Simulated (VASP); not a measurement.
SrCu2Ge2, 5 atoms in the cell. It takes space group I4/mmm (No. 139, tetragonal). Conventional cell: a = 4.243 Å, b = 4.243 Å, c = 10.233 Å, α = 90.00°, β = 90.00°, γ = 90.00°. Sr (site symmetry 4/mmm) is surrounded by 8 Ge at 3.27 Å and 8 Cu at 3.32 Å. Ge (site symmetry 4mm) is surrounded by 4 Cu at 2.47 Å and 1 Ge at 2.60 Å. Cu (site symmetry -4m2) has 4 Ge at 2.47 Å as nearest neighbours. The cell comes from a database or a generator and needn't be the stable form of this composition.

| Quantity | Value |
| --- | --- |
| Program | VASP 6.6.1 |
| Task | single point |
| Functional | PBE |
| Potentials or basis | VASP PAW PBE potentials, release 64 (Sr_sv, Ge_d, Cu) |
| Cutoff | 520 eV |
| k mesh | 9 × 9 × 9 |
| Occupations | fermi-dirac, width 0.05 eV |
| Spin | no spin polarisation |
| Further INCAR settings | ALGO = Normal; EDIFF = 1e-07; NBANDS = 38 |

Potentials or basis: VASP PAW PBE potentials, release 64 (Sr_sv, Ge_d, Cu).

Command:

```console
$ cat potpaw_PBE.64/Sr_sv/POTCAR potpaw_PBE.64/Ge_d/POTCAR potpaw_PBE.64/Cu/POTCAR > POTCAR
$ mpirun -np 1 vasp_std > vasp.out
```

Hardware: 1 thread of Intel(R) Xeon(R) Platinum 8488C (Sapphire Rapids) (shared host).

**Question.** Estimate the wall time of this run.

**Answer.** Wall time 8.8 min on 1 thread of Intel(R) Xeon(R) Platinum 8488C (Sapphire Rapids), on a shared host, peak memory 0.49 GiB. Counts: scf iterations 17, k points 75.
